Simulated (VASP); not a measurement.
# Si12CN16 (a cell with a defect) in VASP: notebook, part 2 of 2

VASP 6.6.1. Earlier steps stand in the parts before.

**3. Single point, LDA, collinear spin**

Input file INCAR:

```
SYSTEM = Si12CN16
  PREC = Accurate
  ENCUT = 520
  EDIFF = 1E-6
  ISMEAR = -1
  SIGMA = 0.01
  LREAL = .FALSE.
  LASPH = .TRUE.
  NELM = 200
  ALGO = Normal
  ISIF = 2
  LWAVE = .FALSE.
  LCHARG = .FALSE.
  ISPIN = 2
  MAGMOM = 0 0 0 0 0 0 0 0 0 0.01 0 0.01 0 0 0 0 0.01 0 0.01 0.02 0 0 0 0 0 0.01 0.03 0 0.42
  LORBIT = 11
  NUPDOWN = 1.0
  NBANDS = 90
  NELECT = 131.0
  GGA_COMPAT = .FALSE.
```

Input file KPOINTS:

```
Automatic mesh
0
Gamma
  1 1 1
  0.25 0.25 0.25
```

Input file POSCAR:

```
Si12CN16
1.0
    7.6633883346      0.0000000000      0.0000000000
   -3.8316941673      6.6366889768      0.0000000000
    0.0000000000      0.0000000000      5.8522779955
Si N C
12 16 1
Direct
    0.2346415727      0.8252974339      0.3741283112
    0.4051936274      0.2317222292      0.1232094049
    0.8284252399      0.5970157503      0.1280910432
    0.1775028038      0.4016596124      0.3696473827
    0.5909931774      0.7615381166      0.3771548235
    0.7501630077      0.1718994913      0.1432355096
    0.2312518256      0.8256299909      0.8747358029
    0.4085735565      0.2299025189      0.6247610663
    0.8286197245      0.5919664268      0.6274336123
    0.1785037315      0.4051916503      0.8608240953
    0.5884003051      0.7506059367      0.8780206222
    0.7731674460      0.1769398992      0.6252026423
    0.3306714875      0.6610730716      0.3658799290
    0.6654864425      0.3359980424      0.1315992483
    0.9718281013      0.6687707307      0.3764899124
    0.3112071198      0.9716310466      0.1233641183
    0.6635856955      0.6903913806      0.1296201138
    0.3290620069      0.2950384758      0.3744708201
    0.0215106631      0.3070231062      0.1113752661
    0.6947401848      0.0243124412      0.3843820749
    0.3337058599      0.6669275966      0.8705340287
    0.6688238082      0.3298995415      0.6317999275
    0.9706207141      0.6644554387      0.8783314325
    0.3047079425      0.9692276997      0.6258014963
    0.6715296269      0.6972327688      0.6261645203
    0.3459912370      0.3140546620      0.8718435567
    0.0322251242      0.3323839723      0.6145712727
    0.7355018299      0.0321135469      0.8908446577
   -0.0474950289      0.0721630693     -0.0194040040
```

Potentials or basis: VASP PAW LDA potentials, release 64 (Si, N, C).

Command:

```
$ cat potpaw_LDA.64/Si/POTCAR potpaw_LDA.64/N/POTCAR potpaw_LDA.64/C/POTCAR > POTCAR
$ mpirun -np 1 vasp_std > vasp.out
```

OUTCAR:

```text
SYSTEM = Si12CN16
   PREC = Accurate
   ENCUT = 520
   EDIFF = 1E-6
   ISMEAR = -1
   LREAL = .FALSE.
   LASPH = .TRUE.
   NELM = 200
   ISIF = 2
   ISPIN = 2
   LORBIT = 11
   NUPDOWN = 1.0
   NELECT = 131.0

 ion  position               nearest neighbor table
   1  0.235  0.825  0.374-  13 1.75  15 1.75  24 1.76  16 1.76   7 2.92   7 2.93   5 3.01   4 3.05
                             3 3.06   8 3.07   2 3.08   9 3.08
   2  0.405  0.232  0.123-  18 1.74  14 1.74  26 1.75  16 1.75   6 2.90   8 2.92   8 2.94   4 3.02
                             3 3.05   7 3.07  10 3.07   1 3.08
   3  0.828  0.597  0.128-  17 1.74  15 1.74  23 1.74  14 1.75   9 2.92   9 2.93   6 3.00  11 3.01
                             2 3.05   5 3.05   1 3.06   7 3.06
   4  0.178  0.402  0.370-  18 1.72  27 1.73  13 1.73  19 1.84  10 2.87  10 2.98   5 2.98   2 3.02
                             1 3.05   8 3.07  12 3.08   6 3.13
   5  0.591  0.762  0.377-  17 1.73  13 1.74  25 1.75  20 1.76  11 2.92  11 2.93   4 2.98   1 3.01
                             3 3.05   6 3.07   9 3.08  12 3.12
   6  0.750  0.172  0.143-  14 1.68  20 1.72  28 1.79  19 1.81  29 2.25  12 2.83   2 2.90   3 3.00
                            12 3.04   5 3.07   4 3.13
   7  0.231  0.826  0.875-  24 1.74  23 1.75  21 1.75  16 1.75   1 2.92   1 2.93  10 3.04   9 3.05
                             8 3.06   3 3.06  11 3.07   2 3.07
   8  0.409  0.230  0.625-  24 1.74  22 1.74  26 1.75  18 1.75   2 2.92   2 2.94  12 3.02   9 3.02
                            10 3.03   7 3.06   1 3.07   4 3.07
[... 1248 lines left out ...]
    -3.831694167  6.636688977  0.000000000     0.000000000  0.150677545  0.000000000
     0.000000000  0.000000000  5.852277995     0.000000000  0.000000000  0.170873633

 POSITION                                       TOTAL-FORCE (eV/Angst)
 -----------------------------------------------------------------------------------
     -1.36414      5.47724      2.18950        -0.088891     -0.107121      0.017116
      2.21727      1.53787      0.72106         0.018267      0.085165      0.009872
      4.06096      3.96221      0.74962         0.048224     -0.059235     -0.034373
     -0.17876      2.66569      2.16328        -0.019324      0.032263      0.009425
      1.61103      5.05409      2.20721         0.003638     -0.051267      0.057233
      5.09012      1.14084      0.83825         0.089181      0.081949     -0.011174
[... 21 lines left out ...]
      5.51339      0.21313      5.21347         0.164670      0.190732      0.134442
      7.02291      0.47892      5.73872        -0.286618      0.218047      0.004970
 -----------------------------------------------------------------------------------
    total drift:                                0.000395     -0.000434      0.000018

  FREE ENERGIE OF THE ION-ELECTRON SYSTEM (eV)
  ---------------------------------------------------
  free  energy   TOTEN  =      -264.0681086862 eV

  energy  without entropy=     -264.0681086862  energy(sigma->0) =     -264.06810869

 total charge

# of ion       s       p       d       tot
------------------------------------------
    1        0.672   0.950   0.000   1.622
    2        0.676   0.966   0.000   1.643
    3        0.676   0.971   0.000   1.647
    4        0.676   0.958   0.000   1.635
    5        0.674   0.962   0.000   1.636
    6        0.681   0.963   0.000   1.645
[... 21 lines left out ...]
   28        1.215   2.592   0.000   3.807
   29        0.993   1.164   0.000   2.157
--------------------------------------------------
tot         28.451  55.366   0.000  83.817

 magnetization (x)

# of ion       s       p       d       tot
------------------------------------------
    1        0.000   0.000   0.000   0.000
    2       -0.000   0.000   0.000   0.000
    3        0.000   0.000   0.000   0.000
    4        0.002   0.003   0.000   0.005
    5        0.000   0.001   0.000   0.001
    6        0.001   0.001   0.000   0.002
[... 21 lines left out ...]
   28       -0.001  -0.001   0.000  -0.001
   29        0.018   0.400   0.000   0.418
--------------------------------------------------
tot          0.037   0.501   0.000   0.538
```

OSZICAR:

```text
N       E                     dE             d eps       ncg     rms          rms(c)
DAV:   1     0.541455386802E+03    0.54146E+03   -0.64488E+04  2160   0.134E+03
DAV:   2    -0.247040117532E+03   -0.78850E+03   -0.75690E+03  2688   0.274E+02
DAV:   3    -0.296349202965E+03   -0.49309E+02   -0.48915E+02  2688   0.709E+01
DAV:   4    -0.297210175443E+03   -0.86097E+00   -0.85708E+00  2736   0.966E+00
DAV:   5    -0.297232271290E+03   -0.22096E-01   -0.22058E-01  2656   0.147E+00    0.410E+01
DAV:   6    -0.264953858155E+03    0.32278E+02   -0.12484E+02  2568   0.315E+01    0.189E+01
DAV:   7    -0.264448189589E+03    0.50567E+00   -0.64790E+00  2744   0.719E+00    0.859E+00
DAV:   8    -0.264122811417E+03    0.32538E+00   -0.50730E-01  2576   0.256E+00    0.329E+00
DAV:   9    -0.264065511294E+03    0.57300E-01   -0.10176E-01  2648   0.118E+00    0.786E-01
DAV:  10    -0.264067771955E+03   -0.22607E-02   -0.19111E-02  2600   0.512E-01    0.422E-01
DAV:  11    -0.264068097481E+03   -0.32553E-03   -0.39578E-03  2632   0.210E-01    0.235E-01
DAV:  12    -0.264068078327E+03    0.19154E-04   -0.43669E-04  2696   0.854E-02    0.119E-01
DAV:  13    -0.264068104687E+03   -0.26360E-04   -0.17050E-04  2616   0.471E-02    0.335E-02
DAV:  14    -0.264068108697E+03   -0.40106E-05   -0.21910E-05  2592   0.180E-02    0.102E-02
DAV:  15    -0.264068108686E+03    0.11210E-07   -0.52505E-06  2512   0.823E-03
   1 F= -.26406811E+03 E0= -.26406811E+03  d E =-.112986E-10  mag=     1.0000
```

stdout:

```text
POSCAR found type information on POSCAR SiN C
 POSCAR found :  3 types and      29 ions
 scaLAPACK will be used
 -----------------------------------------------------------------------------
|                                                                             |
|                                                                             |
|     You have a (more or less) 'large supercell' and for larger cells it     |
|     might be more efficient to use real-space projection operators.         |
|     Therefore, try LREAL= Auto in the INCAR file.                           |
|     Mind: For very accurate calculation, you might also keep the            |
|     reciprocal projection scheme (i.e. LREAL=.FALSE.).                      |
|                                                                             |
 -----------------------------------------------------------------------------

 LDA part: xc-table for (Slater(with rela. corr.)+CA(PZ))
 , standard interpolation
 POSCAR, INCAR and KPOINTS ok, starting setup
 FFT: planning ... GRIDC
 FFT: planning ... GRID_SOFT
 FFT: planning ... GRID
 WAVECAR not read
 entering main loop
 the old and the new charge density differ
 old charge density:   132.00000 new  131.00000
    0.410E+01
```

It took 16 min on 1 thread of Intel Xeon (Emerald Rapids), shared host; peak memory 0.47 GiB.

Results:

| Item | Value |
| --- | --- |
| Free energy | -264.0681 eV |
| Largest force | 0.360 eV/Å |
| Net moment | 1.00 μB per cell |
| Site moments | Si +0.00, +0.01, -0.00, +0.02 (each value once); N -0.00, +0.00, +0.01, +0.02 (each value once); C +0.42 μB |
| Valence electrons inside the program's atomic spheres | Si 1.62, 1.64, 1.65, 1.63 (each value once); N 3.89, 3.92, 3.88, 3.87, 3.90, 3.79, 3.81 (each value once); C 2.16 |

Forces in eV/Å, atoms in the order of the input:
```
Si  -0.089 -0.107  0.017
Si   0.018  0.085  0.010
Si   0.048 -0.059 -0.034
Si  -0.019  0.032  0.009
Si   0.004 -0.051  0.057
Si   0.089  0.082 -0.011
Si  -0.105 -0.132  0.042
Si   0.030  0.092 -0.032
Si   0.036 -0.025  0.042
Si  -0.027  0.019 -0.007
Si   0.029 -0.068 -0.017
Si   0.074  0.097 -0.057
N   -0.015 -0.001  0.090
N   -0.005 -0.001 -0.064
N    0.102  0.037 -0.057
N    0.019 -0.137 -0.018
N   -0.020  0.064 -0.046
N    0.045  0.024 -0.067
N    0.039 -0.250 -0.016
N   -0.059  0.093 -0.013
N   -0.012 -0.010  0.065
N   -0.001  0.024 -0.111
N    0.066  0.074 -0.062
N    0.040 -0.104 -0.021
N   -0.085 -0.019  0.043
N   -0.010 -0.083  0.003
N   -0.070 -0.084  0.116
N    0.165  0.191  0.134
C   -0.287  0.218  0.005
```

Caveat: the k points lie up to 0.54 Å⁻¹ apart; the cell carries a net charge on a neutralising background, which shifts energy and pressure; the total moment is fixed, so each spin has its own Fermi level and the state may be an excited one.
